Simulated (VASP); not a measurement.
# TaTc (Pm-3m) in VASP: a series of runs

TaTc is run at these levels: PBEsol; tasks: single point, relaxation of cell and atoms.

Program: VASP 6.6.1. These are calculated values, not measurements. Logs are shortened: lines on timing, memory, paths and dates and some standing lists are left out, and cuts for length are marked.

### Step 1. The cell of the first run

The structure is cubic, space group Pm-3m (No. 221). Conventional cell: a = 3.154 Å, b = 3.154 Å, c = 3.154 Å, α = 90.00°, β = 90.00°, γ = 90.00°. Ta (site symmetry m-3m) has 8 Tc at 2.73 Å and 6 Ta at 3.15 Å within 3.6 Å. Tc (site symmetry m-3m) has 8 Ta at 2.73 Å and 6 Tc at 3.15 Å within 3.6 Å.

### Step 2. Single point, PBEsol

Contents of INCAR:

```
ALGO = Normal ; EDIFF = 1E-7
ENCUT = 520 ; GGA = PS
ISIF = 2 ; ISMEAR = 1
LASPH = True ; LCHARG = False
LREAL = False ; LWAVE = False
NBANDS = 19 ; NELM = 60
PREC = Accurate ; SIGMA = 0.1
```

Contents of KPOINTS:

```
k-points
0
Gamma
  8 8 8
```

Contents of POSCAR:

```
TaTc
1.0
    3.1540996177      0.0000000000      0.0000000000
    0.0000000000      3.1540996177      0.0000000000
    0.0000000000      0.0000000000      3.1540996177
Ta Tc
1 1
Direct
    0.0000000000      0.0000000000      0.0000000000
    0.5000000000      0.5000000000      0.5000000000
```

Potentials or basis: VASP PAW PBE potentials, release 64 (Ta_pv, Tc_pv).

Launch:

```sh
cat potpaw_PBE.64/Ta_pv/POTCAR potpaw_PBE.64/Tc_pv/POTCAR > POTCAR
mpirun -np 1 vasp_std > vasp.out
```

OUTCAR:

```text
EDIFF = 1E-7
   ENCUT = 520
   GGA = PS
   ISIF = 2
   ISMEAR = 1
   LASPH = True
   LREAL = False
   NELM = 60
   PREC = Accurate

 ion  position               nearest neighbor table
   1  0.000  0.000  0.000-   2 2.73   2 2.73   2 2.73   2 2.73   2 2.73   2 2.73   2 2.73   2 2.73

   2  0.500  0.500  0.500-   1 2.73   1 2.73   1 2.73   1 2.73   1 2.73   1 2.73   1 2.73   1 2.73

  LATTYP: Found a simple cubic cell.
 ALAT       =     3.1540996177

  Lattice vectors:

 A1 = (   3.1540996177,   0.0000000000,   0.0000000000)
 A2 = (   0.0000000000,   3.1540996177,   0.0000000000)
 A3 = (   0.0000000000,   0.0000000000,   3.1540996177)

Analysis of symmetry for initial positions (statically):
=====================================================================
 Subroutine PRICEL returns:
 Original cell was already a primitive cell.

 Routine SETGRP: Setting up the symmetry group for a
 simple cubic supercell.

 Subroutine GETGRP returns: Found 48 space group operations
 (whereof 48 operations were pure point group operations)
 out of a pool of 48 trial point group operations.

The static configuration has the point symmetry O_h .

Analysis of symmetry for dynamics (positions and initial velocities):
=====================================================================
 Subroutine PRICEL returns:
 Original cell was already a primitive cell.

 Routine SETGRP: Setting up the symmetry group for a
 simple cubic supercell.

 Subroutine GETGRP returns: Found 48 space group operations
 (whereof 48 operations were pure point group operations)
 out of a pool of 48 trial point group operations.

The dynamic configuration has the point symmetry O_h .

 Subroutine INISYM returns: Found 48 space group operations
 (whereof 48 operations are pure point group operations),
 and found     1 'primitive' translations

----------------------------------------------------------------------------------------

                                     Primitive cell

  volume of cell :      31.3781

  direct lattice vectors                    reciprocal lattice vectors
     3.154099618  0.000000000  0.000000000     0.317047691  0.000000000  0.000000000
     0.000000000  3.154099618  0.000000000     0.000000000  0.317047691  0.000000000
     0.000000000  0.000000000  3.154099618     0.000000000  0.000000000  0.317047691

  length of vectors
     3.154099618  3.154099618  3.154099618     0.317047691  0.317047691  0.317047691

  position of ions in fractional coordinates (direct lattice)
     0.000000000  0.000000000  0.000000000
     0.500000000  0.500000000  0.500000000

  ion indices of the primitive-cell ions
   primitive index   ion index
                 1           1
                 2           2

----------------------------------------------------------------------------------------

 KPOINTS: k-points

Automatic generation of k-mesh.
 Grid dimensions read from file:
 generate k-points for:    8    8    8

 Generating k-lattice:

  Cartesian coordinates                     Fractional coordinates (reciprocal lattice)
     0.039630961  0.000000000  0.000000000     0.125000000  0.000000000  0.000000000
     0.000000000  0.039630961  0.000000000     0.000000000  0.125000000  0.000000000
     0.000000000  0.000000000  0.039630961     0.000000000  0.000000000  0.125000000

  Length of vectors
     0.039630961  0.039630961  0.039630961

  Shift w.r.t. Gamma in fractional coordinates (k-lattice)
     0.000000000  0.000000000  0.000000000

 Subroutine IBZKPT returns following result:
 ===========================================

 Found     35 irreducible k-points:

 Following reciprocal coordinates:
            Coordinates               Weight
  0.000000  0.000000  0.000000      1.000000
  0.125000  0.000000  0.000000      6.000000
  0.250000  0.000000  0.000000      6.000000
  0.375000  0.000000  0.000000      6.000000
  0.500000  0.000000  0.000000      3.000000
  0.125000  0.125000  0.000000     12.000000
[... 16 lines left out ...]
  0.375000  0.375000  0.125000     24.000000
  0.500000  0.375000  0.125000     24.000000
 [... further k-points ...]
   k-points           NKPTS =     35   k-points in BZ     NKDIM =     35   number of bands    NBANDS=     19
   number of dos      NEDOS =    301   number of ions     NIONS =      2
   total plane-waves  NPLWV =  13824
   dimension x,y,z NGX =    24 NGY =   24 NGZ =   24
   dimension x,y,z NGXF=    48 NGYF=   48 NGZF=   48
   ions per type =               1   1
   NGX,Y,Z   is equivalent  to a cutoff of  12.65, 12.65, 12.65 a.u.
   NGXF,Y,Z  is equivalent  to a cutoff of  25.30, 25.30, 25.30 a.u.
 SYSTEM =  unknown system
   PREC   = accura    normal or accurate (medium, high low for compatibility)
   ISTART =      0    job   : 0-new  1-cont  2-samecut
   ICHARG =      2    charge: 1-file 2-atom 10-const
   ISPIN  =      1    spin polarized calculation?
   LNONCOLLINEAR =      F non collinear calculations
   LSORBIT =      F    spin-orbit coupling
   LASPH  =      T    aspherical Exc in radial PAW
   ENCUT  =  520.0 eV  38.22 Ry    6.18 a.u.   5.86  5.86  5.86*2*pi/ulx,y,z
   NELM   =     60;   NELMIN=  2; NELMDL= -5     # of ELM steps
   EDIFF  = 0.1E-06   stopping-criterion for ELM
   LREAL  =      F    real-space projection
   EDIFFG = 0.1E-05   stopping-criterion for IOM
   NSW    =      0    number of steps for IOM
   IBRION =     -1    ionic relax: 0-MD 1-quasi-New 2-CG
   NFREE  =      0    steps in history (QN), initial steepest desc. (CG)
   ISIF   =      2    stress and relaxation
   ISYM   =      2    0-nonsym 1-usesym 2-fastsym
   POTIM  = 0.5000    time-step for ionic-motion
   TEBEG  =    0.0;   TEEND  =   0.0 temperature during run
   PSTRESS=    0.0 pullay stress
   NELECT =      24.0000    total number of electrons
   NUPDOWN=      -1.0000    fix difference up-down
   EMIN   =  10.00;   EMAX   =-10.00  energy-range for DOS
   EFERMI =   0.00;   METHOD = LEGACY
   ISMEAR =     1;   SIGMA  =   0.10  broadening in eV -4-tet -1-fermi 0-gaus
   EFERMI_NEDOS =   21; number of points for ismear=-14 and -15
   IALGO  =     38    algorithm
   IMIX   =      4    mixing-type and parameters
     AMIX     =   0.40;   BMIX     =  1.00
     AMIX_MAG =   1.60;   BMIX_MAG =  1.00
  volume/ion in A,a.u.               =      15.69       105.87
  Fermi-wavevector in a.u.,A,eV,Ry     =   1.497166  2.829233 30.497525  2.241505
  Thomas-Fermi vector in A             =   2.609089
   LORBIT       =      0    0 simple, 1 ext, 2 COOP (PROOUT), +10 PAW based schemes
   GGA     = PS    functional components
   LHFCALC =     F    Hartree Fock is set to
   AEXX    =    0.0000 exact exchange contribution
   IVDW    =     0    specifies the selected vdW correction
   LEPSILON=     F    determine dielectric tensor
   LRPA    =     F    only Hartree local field effects (RPA)
 non-spin polarized calculation
 Methfessel and Paxton  Order N= 1 SIGMA  =   0.10
  energy-cutoff  :      520.00
  volume of cell :       31.38
 maximum number of plane-waves:       876
 NGX is ok and might be reduce to    24
   NGX = 11   NGY = 11   NGZ = 11

 number of electron      23.9999996 magnetization

 Free energy of the ion-electron system (eV)
  ---------------------------------------------------
  ext. energy  EPLUGINS =         0.00000000
  ---------------------------------------------------
  free energy    TOTEN  =       -24.77161235 eV

  energy without entropy =      -24.77103973  energy(sigma->0) =      -24.77142148

 E-fermi :   9.3206     XC(G=0): -13.4419

 val. band max:        9.3196949614   @ k =   0.3750   0.1250   0.0000
 cond. band min:       9.4208154422   @ k =   0.5000   0.0000   0.0000
 fundamental gap:      0.1011204808
 Fermi energy:         9.3206358432

 k-point     1 :       0.0000    0.0000    0.0000
  band No.  band energies     occupation
      1     -29.3300      2.00000
      2     -29.3300      2.00000
      3     -29.3300      2.00000
      4     -24.8960      2.00000
      5     -24.8960      2.00000
      6     -24.8960      2.00000
[... 11 lines left out ...]
     18      18.3007      0.00000
     19      18.3007      0.00000

 k-point     2 :       0.1250    0.0000    0.0000
  band No.  band energies     occupation
      1     -29.3507      2.00000
      2     -29.3225      2.00000
      3     -29.3225      2.00000
      4     -24.9555      2.00000
      5     -24.9009      2.00000
      6     -24.9009      2.00000
[... 11 lines left out ...]
     18      17.2971      0.00000
     19      19.8281      0.00000

 k-point     3 :       0.2500    0.0000    0.0000
  band No.  band energies     occupation
      1     -29.4001      2.00000
      2     -29.3044      2.00000
      3     -29.3044      2.00000
      4     -25.0968      2.00000
      5     -24.9127      2.00000
      6     -24.9127      2.00000
[... 11 lines left out ...]
     18      15.4804      0.00000
     19      22.6208      0.00000

 k-point     4 :       0.3750    0.0000    0.0000
  band No.  band energies     occupation
      1     -29.4489      2.00000
      2     -29.2862      2.00000
      3     -29.2862      2.00000
      4     -25.2353      2.00000
      5     -24.9247      2.00000
      6     -24.9247      2.00000
[... 11 lines left out ...]
     18      14.4660      0.00000
     19      23.0089      0.00000

 k-point     5 :       0.5000    0.0000    0.0000
  band No.  band energies     occupation
      1     -29.4689      2.00000
      2     -29.2786      2.00000
      3     -29.2786      2.00000
      4     -25.2919      2.00000
      5     -24.9297      2.00000
      6     -24.9297      2.00000
[... 11 lines left out ...]
     18      14.4321      0.00000
     19      23.0068      0.00000
[... 334 lines left out ...]
      2     -29.3968      2.00000
      3     -29.3052      2.00000
      4     -25.1679      2.00000
      5     -25.0421      2.00000
      6     -24.9506      2.00000
[... 11 lines left out ...]
     18      16.8689      0.00000
     19      20.7628      0.00000

 k-point    22 :       0.5000    0.2500    0.1250
  band No.  band energies     occupation
      1     -29.4965      2.00000
      2     -29.4007      2.00000
      3     -29.2993      2.00000
      4     -25.2044      2.00000
      5     -25.0430      2.00000
      6     -24.9469      2.00000
[... 11 lines left out ...]
     18      15.3559      0.00000
     19      21.3248      0.00000

 k-point    23 :       0.3750    0.3750    0.1250
  band No.  band energies     occupation
      1     -29.4882      2.00000
      2     -29.4690      2.00000
      3     -29.2947      2.00000
      4     -25.1461      2.00000
      5     -25.1114      2.00000
      6     -24.9475      2.00000
[... 11 lines left out ...]
     18      16.8708      0.00000
     19      19.9688      0.00000

 k-point    24 :       0.5000    0.3750    0.1250
  band No.  band energies     occupation
      1     -29.5109      2.00000
      2     -29.4833      2.00000
      3     -29.2901      2.00000
      4     -25.1621      2.00000
      5     -25.1156      2.00000
      6     -24.9453      2.00000
[... 11 lines left out ...]
     18      15.8888      0.00000
     19      19.9377      0.00000

 [... further k-points ...]
[... 5 lines left out ...]
  --------------------------------------------------------------------------------------
  -------------------------------------------------------------------------------------
  Total       -0.0051761     -0.0051761     -0.0051761     -0.0000000     -0.0000000     -0.0000000
  in kB       -0.2642938     -0.2642938     -0.2642938     -0.0000000     -0.0000000     -0.0000000
  external PRESSURE =      -0.2642938 kB  Pullay stress =       0.0000000 kB

 VOLUME and BASIS-vectors are now :
 -----------------------------------------------------------------------------
  energy-cutoff  :      520.00
  volume of cell :       31.38
      direct lattice vectors                 reciprocal lattice vectors
     3.154099618  0.000000000  0.000000000     0.317047691  0.000000000  0.000000000
     0.000000000  3.154099618  0.000000000     0.000000000  0.317047691  0.000000000
     0.000000000  0.000000000  3.154099618     0.000000000  0.000000000  0.317047691

 POSITION                                       TOTAL-FORCE (eV/Angst)
 -----------------------------------------------------------------------------------
      0.00000      0.00000      0.00000         0.000000      0.000000      0.000000
      1.57705      1.57705      1.57705         0.000000      0.000000      0.000000
 -----------------------------------------------------------------------------------
    total drift:                                0.000000      0.000000     -0.000000

  FREE ENERGIE OF THE ION-ELECTRON SYSTEM (eV)
  ---------------------------------------------------
  free  energy   TOTEN  =       -24.7716123508 eV

  energy  without entropy=      -24.7710397255  energy(sigma->0) =      -24.77142148
```

Run time: 6.9 s. Hardware: 1 thread of Intel Xeon 6975P-C (Granite Rapids), shared host; peak memory 0.15 GiB.

What came out:

```yaml
Free_energy: -24.7716 eV
Pressure: 0.0 GPa
Band_gap_on_the_k_mesh: zero (band 12 reaches 10.71 eV, above the bottom of band 13 at 9.07 eV)
```

Caveat: the PAW data sets were made with another functional, which shifts forces and pressure a little; spin-orbit coupling is left out, which moves the levels of the heavy elements.

### Step 3. Relaxation of cell and atoms, PBEsol

This run uses another cell than the first one, of 15.96 Å³/atom, 1.017 times its volume.

Contents of INCAR:

```
SYSTEM = TaTc
ALGO     = Normal         ! electronic algorithm
EDIFF    = 1E-7           ! SCF threshold, eV
EDIFFG   = -0.01          ! ionic threshold
ENCUT    = 600            ! plane-wave cutoff, eV
GGA      = PS             ! functional
IBRION   = 2              ! ionic algorithm
ISIF     = 3              ! what is computed and relaxed
ISMEAR   = 1              ! smearing method
LASPH    = .TRUE.         ! aspherical terms in the spheres
LCHARG   = .FALSE.        ! write CHGCAR
LREAL    = .FALSE.        ! projectors in reciprocal space
LWAVE    = .FALSE.        ! write WAVECAR
NELM     = 100            ! most SCF steps
NSW      = 80             ! ionic steps
PREC     = Accurate       ! precision mode
SIGMA    = 0.1            ! smearing width, eV
```

Contents of KPOINTS:

```
k-points
0
G
  8 8 8
  0 0 0
```

Contents of POSCAR:

```
TaTc
1.0
    3.1720000000      0.0000000000      0.0000000000
    0.0000000000      3.1720000000      0.0000000000
    0.0000000000      0.0000000000      3.1720000000
Ta Tc
1 1
Direct
    0.0000000000      0.0000000000      0.0000000000
    0.5000000000      0.5000000000      0.5000000000
```

Potentials or basis: VASP PAW PBE potentials, release 64 (Ta_pv, Tc_pv).

Launch:

```sh
cat potpaw_PBE.64/Ta_pv/POTCAR potpaw_PBE.64/Tc_pv/POTCAR > POTCAR
mpirun -np 1 vasp_std > vasp.out
```

Run time: 26 s. Hardware: 1 thread of Intel Xeon 6975P-C (Granite Rapids), shared host; peak memory 0.17 GiB.

Results (log left out):

* Free energy: -24.7726 eV
* Relaxed volume: 15.70 Å³/atom
* Relaxed cell: a = 3.155 Å, b = 3.155 Å, c = 3.155 Å, α = 90.00°, β = 90.00°, γ = 90.00°
* Space group after relaxing (to 0.05 Å): Pm-3m (No. 221)
* Energy gained by relaxing: 3.9 meV/atom
* Ionic steps: 3
* Pressure after relaxing: -0.1 GPa
* Band gap on the k mesh: zero (band 12 reaches 10.71 eV, above the bottom of band 13 at 9.07 eV)

The path:
| step | energy change (eV) | largest force (eV/Å) | pressure (GPa) | volume (Å³) |
| --- | --- | --- | --- | --- |
| 1 | 0.0000 | 0.0000 | -4.57 | 31.92 |
| 2 | 0.0609 | 0.0000 | 14.97 | 29.86 |
| 3 | -0.0077 | 0.0000 | -0.07 | 31.39 |

Final structure:
```yaml
crystal:
  lattice:
    - [3.15453, 0.00000, 0.00000]
    - [0.00000, 3.15453, 0.00000]
    - [0.00000, 0.00000, 3.15453]
  atoms:
    - { symbol: Ta, position: [0.00000, 0.00000, 0.00000] }
    - { symbol: Tc, position: [0.50000, 0.50000, 0.50000] }
```

Levels at points of the mesh, in eV from the Fermi level:
```csv
k point,band 8,band 9,band 10,band 11,band 12,band 13,band 14,band 15,band 16
"(0.00, 0.00, 0.00)",-5.38,-5.38,-1.25,-1.25,-1.25,2.15,2.15,5.22,5.22
"(0.50, 0.00, 0.00)",-3.94,-2.99,-1.94,-1.13,-1.13,0.10,0.60,0.60,2.46
"(0.50, 0.50, 0.00)",-5.35,-3.26,-3.26,1.32,1.39,1.39,1.52,2.70,4.81
"(0.50, 0.50, 0.50)",-2.81,-2.81,-2.26,-2.26,-2.26,1.42,1.42,5.01,5.01
```

Caveat: the PAW data sets were made with another functional, which shifts forces and pressure a little; spin-orbit coupling is left out, which moves the levels of the heavy elements.
